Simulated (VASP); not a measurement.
# Rb4Te2O5 (a cell with a defect) in VASP: a series of runs

The runs below take Rb4Te2O5 (a cell with a defect) through single point, with PBE.

All numbers are computed with VASP 6.6.1; they aren't measurements. Logs are shortened: lines on timing, memory, paths and dates and some standing lists are left out, and cuts for length are marked.

## 1. The crystal as given

The cell holds a defect, 11 atoms: a = 6.475 Å, b = 6.482 Å, c = 7.484 Å, α = 90.00°, β = 90.00°, γ = 119.96°.

## 2. Single point, PBE

The input, INCAR:

```
SYSTEM = Rb4Te2O5
  ALGO = Fast
  EDIFF = 1E-6
  ENCUT = 520
  GGA = PE
  ISIF = 2
  ISMEAR = -1
  LASPH = .True.
  LCHARG = .False.
  LREAL = .False.
  LWAVE = .False.
  NBANDS = 50
  NELM = 100
  PREC = Accurate
  SIGMA = 0.05
```

The input, KPOINTS:

```
k-points
0
Gamma
  3 3 2
  0 0 0
```

The input, POSCAR:

```
Rb4Te2O5
1.0
    0.0000002900      6.4748610000      0.0000000000
    5.6155428600     -3.2374307500      0.0000000000
    0.0000000000      0.0000000000     -7.4840600000
Te Rb O
2 4 5
Direct
    0.3161199347      0.6737202444      0.8154022015
    0.6510047827      0.3481073620      0.2275231626
    0.6407131355      0.3256803233      0.7378235877
    0.3350562777      0.7044659798      0.3385240097
   -0.0030975899      0.0261591808      0.4706873007
   -0.0210052658      0.0048324813     -0.0382793564
    0.2199621055      0.3766974964      0.7078357202
    0.1167439505      0.7595386719      0.6915946692
    0.4164725847      0.0778015394      0.0920213093
    0.9229101845      0.3010310445      0.2159404120
    0.6047778554      0.8605798130      0.6913476108
```

Potentials or basis: VASP PAW PBE potentials, release 64 (Te, Rb_sv, O).

Run with:

```bash
> cat potpaw_PBE.64/Te/POTCAR potpaw_PBE.64/Rb_sv/POTCAR potpaw_PBE.64/O/POTCAR > POTCAR
> mpirun -np 1 vasp_std > vasp.out
```

OUTCAR:

```text
SYSTEM = Rb4Te2O5
   EDIFF = 1E-6
   ENCUT = 520
   GGA = PE
   ISIF = 2
   ISMEAR = -1
   LASPH = .True.
   LREAL = .False.
   NELM = 100
   PREC = Accurate

 ion  position               nearest neighbor table
   1  0.316  0.674  0.815-   7 1.88   8 1.88  11 1.89   4 3.57   3 3.71   3 3.82   3 3.83   6 3.88
                             6 3.91   6 3.91   4 3.92   5 4.46   5 4.57   5 4.61
   2  0.651  0.348  0.228-  10 1.93   9 1.94   3 3.67   4 3.71   3 3.82   4 3.86   4 3.93   5 4.10
                             5 4.17   6 4.19   5 4.22   6 4.26   6 4.26
   3  0.641  0.326  0.738-   7 2.91  11 2.93   8 2.98   9 3.06   8 3.56   7 3.60  11 3.61   2 3.67
                             1 3.71   1 3.82   2 3.82   1 3.83   6 4.06   6 4.07   5 4.13   6 4.17
   4  0.335  0.704  0.339-  10 2.80   9 2.87  11 3.05   8 3.10   7 3.34   1 3.57   2 3.71   5 3.83
                             5 3.84   2 3.86   1 3.92   2 3.93   5 3.94   6 4.58   3 4.59   6 4.64
   5  0.997  0.026  0.471-   7 2.67  11 2.76   8 2.77  10 2.81   6 3.68   6 3.81   9 3.82   4 3.83
                             4 3.84   4 3.94   2 4.10   3 4.13   2 4.17   3 4.19   2 4.22   3 4.41
   6  0.979  0.005  0.962-   9 2.80   7 2.85  10 2.85  11 2.93   8 2.97   5 3.68   5 3.81   1 3.88
                             1 3.91   1 3.91   3 4.06   3 4.07   3 4.17   2 4.19   2 4.26   2 4.26
   7  0.220  0.377  0.708-   1 1.88   5 2.67   6 2.85   3 2.91   4 3.34   3 3.60
   8  0.117  0.760  0.692-   1 1.88   5 2.77   6 2.97   3 2.98   4 3.10   3 3.56
   9  0.416  0.078  0.092-   2 1.94   6 2.80   4 2.87   3 3.06   5 3.82
  10  0.923  0.301  0.216-   2 1.93   4 2.80   5 2.81   6 2.85
  11  0.605  0.861  0.691-   1 1.89   5 2.76   3 2.93   6 2.93   4 3.05   3 3.61

  LATTYP: Found a base centered orthorhombic cell.
 ALAT       =     6.4748610000
 B/A-ratio  =     1.7345678942
 C/A-ratio  =     1.1558641954

  Lattice vectors:

 A1 = (  -5.6155428600,   3.2374307500,   0.0000000000)
 A2 = (   5.6155431500,   3.2374302500,   0.0000000000)
 A3 = (   0.0000000000,   0.0000000000,  -7.4840600000)

Analysis of symmetry for initial positions (statically):
=====================================================================
 Subroutine PRICEL returns:
 Original cell was already a primitive cell.

 Routine SETGRP: Setting up the symmetry group for a
 base centered orthorhombic supercell.

 Subroutine GETGRP returns: Found  1 space group operations
 (whereof  1 operations were pure point group operations)
 out of a pool of  8 trial point group operations.

The static configuration has the point symmetry C_1 .

Analysis of symmetry for dynamics (positions and initial velocities):
=====================================================================
 Subroutine PRICEL returns:
 Original cell was already a primitive cell.

 Routine SETGRP: Setting up the symmetry group for a
 base centered orthorhombic supercell.

 Subroutine GETGRP returns: Found  1 space group operations
 (whereof  1 operations were pure point group operations)
 out of a pool of  8 trial point group operations.

The dynamic configuration has the point symmetry C_1 .

 Subroutine INISYM returns: Found  1 space group operations
 (whereof  1 operations are pure point group operations),
 and found     1 'primitive' translations

----------------------------------------------------------------------------------------

                                     Primitive cell

  volume of cell :     272.1194

  direct lattice vectors                    reciprocal lattice vectors
     0.000000290  6.474861000  0.000000000     0.089038591  0.154443466  0.000000000
     5.615542860 -3.237430750  0.000000000     0.178077169 -0.000000008  0.000000000
     0.000000000  0.000000000 -7.484060000     0.000000000  0.000000000 -0.133617315

  length of vectors
     6.474861000  6.481919428  7.484060000     0.178271296  0.178077169  0.133617315

  position of ions in fractional coordinates (direct lattice)
     0.316119935  0.673720244  0.815402201
     0.651004783  0.348107362  0.227523163
     0.640713136  0.325680323  0.737823588
     0.335056278  0.704465980  0.338524010
     0.996902410  0.026159181  0.470687301
     0.978994734  0.004832481  0.961720644
     0.219962106  0.376697496  0.707835720
     0.116743951  0.759538672  0.691594669
     0.416472585  0.077801539  0.092021309
     0.922910184  0.301031045  0.215940412
     0.604777855  0.860579813  0.691347611

  ion indices of the primitive-cell ions
   primitive index   ion index
                 1           1
                 2           2
                 3           3
                 4           4
                 5           5
                 6           6
                 7           7
                 8           8
                 9           9
                10          10
                11          11

----------------------------------------------------------------------------------------

 KPOINTS: k-points

Automatic generation of k-mesh.
 Grid dimensions read from file:
 generate k-points for:    3    3    2

 Generating k-lattice:

  Cartesian coordinates                     Fractional coordinates (reciprocal lattice)
     0.029679530  0.051481155  0.000000000     0.333333333  0.000000000  0.000000000
     0.059359056 -0.000000003  0.000000000     0.000000000  0.333333333  0.000000000
     0.000000000  0.000000000 -0.066808657     0.000000000  0.000000000  0.500000000

  Length of vectors
     0.059423765  0.059359056  0.066808657

  Shift w.r.t. Gamma in fractional coordinates (k-lattice)
     0.000000000  0.000000000  0.000000000

 Subroutine IBZKPT returns following result:
 ===========================================

 Found     10 irreducible k-points:

 Following reciprocal coordinates:
            Coordinates               Weight
  0.000000  0.000000  0.000000      1.000000
  0.333333  0.000000  0.000000      2.000000
  0.333333 -0.333333  0.000000      2.000000
  0.000000  0.333333  0.000000      2.000000
  0.333333  0.333333  0.000000      2.000000
  0.000000  0.000000  0.500000      1.000000
  0.333333  0.000000  0.500000      2.000000
  0.333333 -0.333333  0.500000      2.000000
  0.000000  0.333333  0.500000      2.000000
  0.333333  0.333333  0.500000      2.000000
   k-points           NKPTS =     10   k-points in BZ     NKDIM =     10   number of bands    NBANDS=     50
   number of dos      NEDOS =    301   number of ions     NIONS =     11
   total plane-waves  NPLWV = 129024
   dimension x,y,z NGX =    48 NGY =   48 NGZ =   56
   dimension x,y,z NGXF=    96 NGYF=   96 NGZF=  112
   ions per type =               2   4   5
   NGX,Y,Z   is equivalent  to a cutoff of  12.32, 12.31, 12.44 a.u.
   NGXF,Y,Z  is equivalent  to a cutoff of  24.65, 24.62, 24.88 a.u.
 SYSTEM =  Rb4Te2O5
   PREC   = accura    normal or accurate (medium, high low for compatibility)
   ISTART =      0    job   : 0-new  1-cont  2-samecut
   ICHARG =      2    charge: 1-file 2-atom 10-const
   ISPIN  =      1    spin polarized calculation?
   LNONCOLLINEAR =      F non collinear calculations
   LSORBIT =      F    spin-orbit coupling
   LASPH  =      T    aspherical Exc in radial PAW
   ENCUT  =  520.0 eV  38.22 Ry    6.18 a.u.  12.04 12.05 13.92*2*pi/ulx,y,z
   NELM   =    100;   NELMIN=  2; NELMDL= -5     # of ELM steps
   EDIFF  = 0.1E-05   stopping-criterion for ELM
   LREAL  =      F    real-space projection
   EDIFFG = 0.1E-04   stopping-criterion for IOM
   NSW    =      0    number of steps for IOM
   IBRION =     -1    ionic relax: 0-MD 1-quasi-New 2-CG
   NFREE  =      0    steps in history (QN), initial steepest desc. (CG)
   ISIF   =      2    stress and relaxation
   ISYM   =      2    0-nonsym 1-usesym 2-fastsym
   POTIM  = 0.5000    time-step for ionic-motion
   TEBEG  =    0.0;   TEEND  =   0.0 temperature during run
   PSTRESS=    0.0 pullay stress
   NELECT =      78.0000    total number of electrons
   NUPDOWN=      -1.0000    fix difference up-down
   EMIN   =  10.00;   EMAX   =-10.00  energy-range for DOS
   EFERMI =   0.00;   METHOD = LEGACY
   ISMEAR =    -1;   SIGMA  =   0.05  broadening in eV -4-tet -1-fermi 0-gaus
   EFERMI_NEDOS =   21; number of points for ismear=-14 and -15
   IALGO  =     68    algorithm
   IMIX   =      4    mixing-type and parameters
     AMIX     =   0.40;   BMIX     =  1.00
     AMIX_MAG =   1.60;   BMIX_MAG =  1.00
  volume/ion in A,a.u.               =      24.74       166.94
  Fermi-wavevector in a.u.,A,eV,Ry     =   1.079410  2.039790 15.852509  1.165127
  Thomas-Fermi vector in A             =   2.215375
   LORBIT       =      0    0 simple, 1 ext, 2 COOP (PROOUT), +10 PAW based schemes
   GGA     = PE    functional components
   LHFCALC =     F    Hartree Fock is set to
   AEXX    =    0.0000 exact exchange contribution
   IVDW    =     0    specifies the selected vdW correction
   LEPSILON=     F    determine dielectric tensor
   LRPA    =     F    only Hartree local field effects (RPA)
 non-spin polarized calculation
 RMM-DIIS sequential band-by-band and
  energy-cutoff  :      520.00
  volume of cell :      272.12
 maximum number of plane-waves:      7370
   NGX = 25   NGY = 25   NGZ = 27

 number of electron      78.0000008 magnetization

 Free energy of the ion-electron system (eV)
  ---------------------------------------------------
  ext. energy  EPLUGINS =         0.00000000
  ---------------------------------------------------
  free energy    TOTEN  =       -49.46202796 eV

  energy without entropy =      -49.46202793  energy(sigma->0) =      -49.46202795

 E-fermi :   3.0222     XC(G=0):  -8.2373

 val. band max:        2.1155731211   @ k =   0.3333   0.3333   0.0000
 cond. band min:       3.9016709137   @ k =   0.3333   0.0000   0.5000
 fundamental gap:      1.7860977926
 Fermi energy:         3.0222288380

 k-point     1 :       0.0000    0.0000    0.0000
  band No.  band energies     occupation
      1     -24.7026      2.00000
      2     -24.4801      2.00000
      3     -24.3274      2.00000
      4     -24.1030      2.00000
      5     -17.2839      2.00000
      6     -16.2324      2.00000
[... 42 lines left out ...]
     49       7.5580      0.00000
     50       7.8061      0.00000

 k-point     2 :       0.3333    0.0000    0.0000
  band No.  band energies     occupation
      1     -24.6991      2.00000
      2     -24.4825      2.00000
      3     -24.3270      2.00000
      4     -24.1036      2.00000
      5     -17.2895      2.00000
      6     -16.2402      2.00000
[... 42 lines left out ...]
     49       7.6420      0.00000
     50       7.9001      0.00000

 k-point     3 :       0.3333   -0.3333    0.0000
  band No.  band energies     occupation
      1     -24.6992      2.00000
      2     -24.4826      2.00000
      3     -24.3270      2.00000
      4     -24.1036      2.00000
      5     -17.2898      2.00000
      6     -16.2346      2.00000
[... 42 lines left out ...]
     49       7.6867      0.00000
     50       7.8894      0.00000

 k-point     4 :       0.0000    0.3333    0.0000
  band No.  band energies     occupation
      1     -24.6995      2.00000
      2     -24.4824      2.00000
      3     -24.3268      2.00000
      4     -24.1036      2.00000
      5     -17.2914      2.00000
      6     -16.2400      2.00000
[... 257 lines left out ...]
 k-point     9 :       0.0000    0.3333    0.5000
  band No.  band energies     occupation
      1     -24.6993      2.00000
      2     -24.4799      2.00000
      3     -24.3270      2.00000
      4     -24.1063      2.00000
      5     -17.2931      2.00000
      6     -16.2410      2.00000
[... 42 lines left out ...]
     49       7.9473      0.00000
     50       8.1064      0.00000

 k-point    10 :       0.3333    0.3333    0.5000
  band No.  band energies     occupation
      1     -24.6975      2.00000
      2     -24.4813      2.00000
      3     -24.3267      2.00000
      4     -24.1067      2.00000
      5     -17.2953      2.00000
      6     -16.2423      2.00000
[... 42 lines left out ...]
     49       7.9001      0.00000
     50       8.0536      0.00000

------------------------ aborting loop because EDIFF is reached ----------------------------------------

  FORCE on cell =-STRESS in cart. coord.  units (eV):
  Direction    XX          YY          ZZ          XY          YZ          ZX
  --------------------------------------------------------------------------------------
  -------------------------------------------------------------------------------------
  Total        2.7643591      2.7745232      2.0033949      0.0840737     -0.6120983     -0.6287748
  in kB       16.2759212     16.3357652     11.7955361      0.4950070     -3.6038962     -3.7020836
  external PRESSURE =      14.8024075 kB  Pullay stress =       0.0000000 kB

 VOLUME and BASIS-vectors are now :
 -----------------------------------------------------------------------------
  energy-cutoff  :      520.00
  volume of cell :      272.12
      direct lattice vectors                 reciprocal lattice vectors
     0.000000290  6.474861000  0.000000000     0.089038591  0.154443466  0.000000000
     5.615542860 -3.237430750  0.000000000     0.178077169 -0.000000008  0.000000000
     0.000000000  0.000000000 -7.484060000     0.000000000  0.000000000 -0.133617315

 POSITION                                       TOTAL-FORCE (eV/Angst)
 -----------------------------------------------------------------------------------
      3.78330     -0.13429     -6.10252         0.004502     -0.000574     -0.123645
      1.95481      3.08819     -1.70280         0.047027     -0.036325     -0.027108
      1.82887      3.09416     -5.52192         0.002756     -0.000214      0.002316
      3.95596     -0.11122     -2.53353        -0.001006      0.002372     -0.000335
      0.14690      6.37012     -3.52265        -0.005718      0.004081      0.005226
      0.02714      6.32321     -7.19757        -0.003521     -0.002176     -0.002383
      2.11536      0.20469     -5.29749        -0.043303      0.009360      0.032374
      4.26522     -1.70305     -5.17594         0.013614     -0.045780      0.040512
      0.43690      2.44473     -0.68869        -0.032704     -0.002633      0.025451
      1.69045      5.00115     -1.61611        -0.007645      0.038080      0.008785
      4.83262      1.12979     -5.17409         0.025997      0.033810      0.038808
 -----------------------------------------------------------------------------------
    total drift:                                0.001424     -0.000990     -0.001702

  FREE ENERGIE OF THE ION-ELECTRON SYSTEM (eV)
  ---------------------------------------------------
  free  energy   TOTEN  =       -49.4620279621 eV

  energy  without entropy=      -49.4620279346  energy(sigma->0) =      -49.46202795
```

It took 6.7 min on 1 thread of Intel Xeon Platinum 8375C at 2.90GHz (Ice Lake), shared host; peak memory 0.38 GiB.

What came out:

| Quantity | Value |
| --- | --- |
| Free energy | -49.4620 eV |
| Pressure | 1.5 GPa |
| Largest force | 0.124 eV/Å |
| Band gap on the k mesh | 1.79 eV, indirect (least direct gap 1.82 eV) |

Forces on the atoms (eV/Å):
```
Te   0.005 -0.001 -0.124
Te   0.047 -0.036 -0.027
Rb   0.003  0.000  0.002
Rb  -0.001  0.002  0.000
Rb  -0.006  0.004  0.005
Rb  -0.004 -0.002 -0.002
O   -0.043  0.009  0.032
O    0.014 -0.046  0.041
O   -0.033 -0.003  0.025
O   -0.008  0.038  0.009
O    0.026  0.034  0.039
```

Caveat: spin-orbit coupling is left out, which moves the levels of the heavy elements. PBE gaps usually lie below the measured ones, often by a third to a half.

[end of part 1 of 3]
